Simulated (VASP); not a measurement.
A VASP 6.6.1 single-point calculation on KMgH3

INCAR

```
NBANDS = 15
LREAL = .FALSE.
ISMEAR = -1
SIGMA = 0.02
GGA = PE
ISIF = 2
PREC = Accurate
LASPH = .TRUE.
ENCUT = 520
LWAVE = .FALSE.
NSW = 0
IBRION = -1
NELM = 95
ISYM = -1
EDIFF = 1E-7
LCHARG = .FALSE.
```

KPOINTS

```
KPOINTS created by Atomic Simulation Environment
0
Gamma
4 4 4
0 0 0
```

POSCAR

```
K  Mg H
 1.0000000000000000
     4.2215337415000000    0.0000000000000000    0.0000000000000000
     0.0000000000000000    4.2215337415000000    0.0000000000000000
     0.0000000000000000    0.0000000000000000    4.2215337415000000
 K   Mg  H
   1   1   3
Cartesian
  0.0000000000000000  0.0000000000000000  0.0000000000000000
  2.1107668707500000  2.1107668707500000  2.1107668707500000
  0.0000000000000000  2.1107668707500000  2.1107668707500000
  2.1107668707500000  0.0000000000000000  2.1107668707500000
  2.1107668707500000  2.1107668707500000  0.0000000000000000
```

The recommended PBE PAW datasets give the neutral cell 14 valence electrons.

Command

```
mpirun -np 1 vasp_std
```

OSZICAR

```
N       E                     dE             d eps       ncg     rms          rms(c)
DAV:   1     0.513036842599E+02    0.51304E+02   -0.57070E+03  1920   0.798E+02
DAV:   2    -0.118591448404E+02   -0.63163E+02   -0.60181E+02  2417   0.194E+02
DAV:   3    -0.148254672213E+02   -0.29663E+01   -0.29570E+01  2838   0.334E+01
DAV:   4    -0.149431625624E+02   -0.11770E+00   -0.11768E+00  2633   0.531E+00
DAV:   5    -0.149444372896E+02   -0.12747E-02   -0.12747E-02  2813   0.576E-01    0.572E+00
DAV:   6    -0.141077375270E+02    0.83670E+00   -0.42806E-01  2529   0.317E+00    0.328E+00
DAV:   7    -0.138529406789E+02    0.25480E+00   -0.63603E-01  2606   0.367E+00    0.999E-01
DAV:   8    -0.138642822591E+02   -0.11342E-01   -0.51333E-02  2310   0.126E+00    0.232E-01
DAV:   9    -0.138658676657E+02   -0.15854E-02   -0.31907E-03  2668   0.322E-01    0.133E-01
DAV:  10    -0.138658846935E+02   -0.17028E-04   -0.14520E-04  2526   0.718E-02    0.280E-02
DAV:  11    -0.138658857314E+02   -0.10378E-05   -0.19897E-05  2480   0.218E-02    0.423E-03
DAV:  12    -0.138658879106E+02   -0.21793E-05   -0.39309E-06  2565   0.137E-02    0.318E-03
DAV:  13    -0.138658878372E+02    0.73403E-07   -0.16518E-07  2675   0.238E-03
   1 F= -.13865888E+02 E0= -.13865888E+02  d E =-.104957E-10
```

From OUTCAR

```
k-points           NKPTS =     64   k-points in BZ     NKDIM =     64   number of bands    NBANDS=     15

   NELECT =      14.0000    total number of electrons

   dimension x,y,z NGX =    32 NGY =   32 NGZ =   32
   dimension x,y,z NGXF=    64 NGYF=   64 NGZF=   64

  energy-cutoff  :      520.00
  volume of cell :       75.23
      direct lattice vectors                 reciprocal lattice vectors
     4.221533742  0.000000000  0.000000000     0.236880731  0.000000000  0.000000000
     0.000000000  4.221533742  0.000000000     0.000000000  0.236880731  0.000000000
     0.000000000  0.000000000  4.221533742     0.000000000  0.000000000  0.236880731

 k-points in reciprocal lattice and weights: KPOINTS created by Atomic Simulation Env
   0.00000000  0.00000000  0.00000000       0.016
   0.25000000  0.00000000  0.00000000       0.016
   0.50000000  0.00000000  0.00000000       0.016
  -0.25000000  0.00000000  0.00000000       0.016
   0.00000000  0.25000000  0.00000000       0.016
   0.25000000  0.25000000  0.00000000       0.016
   0.50000000  0.25000000  0.00000000       0.016
  -0.25000000  0.25000000  0.00000000       0.016
   ...

 E-fermi :  -0.3164

 k-point     1 :       0.0000    0.0000    0.0000
  band No.  band energies     occupation
      1     -29.8723      2.00000
      2     -13.3341      2.00000
      3     -13.3341      2.00000
      4     -13.3341      2.00000
      5      -5.7045      2.00000
      6      -1.1028      2.00000
      7      -1.1027      2.00000
      8       4.6239      0.00000
      9       4.6239      0.00000
     10       4.6239      0.00000
     11       7.0991      0.00000
     12       7.0991      0.00000
     13       7.9627      0.00000
     14       8.0021      0.00000
     15       8.0021      0.00000

 k-point     2 :       0.2500    0.0000    0.0000
  band No.  band energies     occupation
      1     -29.8692      2.00000
      2     -13.4064      2.00000
      3     -13.3280      2.00000
      4     -13.3280      2.00000
      5      -5.2217      2.00000
      6      -1.9546      2.00000
      7      -0.9415      2.00000
      8       4.5470      0.00000
      9       4.5470      0.00000
     10       4.9449      0.00000
     11       6.0143      0.00000
     12       7.5388      0.00000
     13       7.9347      0.00000
     14       7.9347      0.00000
     15       8.2076      0.00000

 k-point     3 :       0.5000    0.0000    0.0000
  band No.  band energies     occupation
      1     -29.8661      2.00000
      2     -13.4767      2.00000
      3     -13.3219      2.00000
      4     -13.3219      2.00000
      5      -4.3216      2.00000
      6      -3.1913      2.00000
      7      -0.7593      2.00000
      8       4.4489      0.00000
      9       4.4489      0.00000
     10       5.1886      0.00000
     11       6.0760      0.00000
     12       7.0310      0.00000
     13       8.1491      0.00000
     14       8.1491      0.00000
     15       8.4531      0.00000

 ...

  Total       -1.8545118     -1.8544637     -1.8544761     -0.0000008     -0.0000028      0.0000001
  in kB      -39.4938426    -39.4928181    -39.4930827     -0.0000181     -0.0000604      0.0000012
  external PRESSURE =     -39.4932478 kB  Pullay stress =       0.0000000 kB

 POSITION                                       TOTAL-FORCE (eV/Angst)
 -----------------------------------------------------------------------------------
      0.00000      0.00000      0.00000        -0.000000      0.000000     -0.000000
      2.11077      2.11077      2.11077         0.000000     -0.000000      0.000000
      0.00000      2.11077      2.11077         0.000000     -0.000000     -0.000000
      2.11077      0.00000      2.11077        -0.000000     -0.000000     -0.000000
      2.11077      2.11077      0.00000        -0.000000     -0.000000      0.000000
 -----------------------------------------------------------------------------------
    total drift:                               -0.000001      0.000000     -0.000000

  FREE ENERGIE OF THE ION-ELECTRON SYSTEM (eV)
  ---------------------------------------------------
  free  energy   TOTEN  =       -13.8658878372 eV

  energy  without entropy=      -13.8658878372  energy(sigma->0) =      -13.86588784
```

It converged. Results: gap between bands v and c on the k mesh 1.98 eV; least direct gap on the k mesh 3.80 eV; pressure -3.9 GPa. Band v is the last that the valence electrons fill when counted band by band, and c is the next.

On sound settings PBE gives a gap of 1.98 eV on its mesh and a pressure of -3.9 GPa for the intended cell.

The run took about 60 s on one core of a shared host (Intel Xeon Platinum 8488C) and held 0.23 GiB at most.
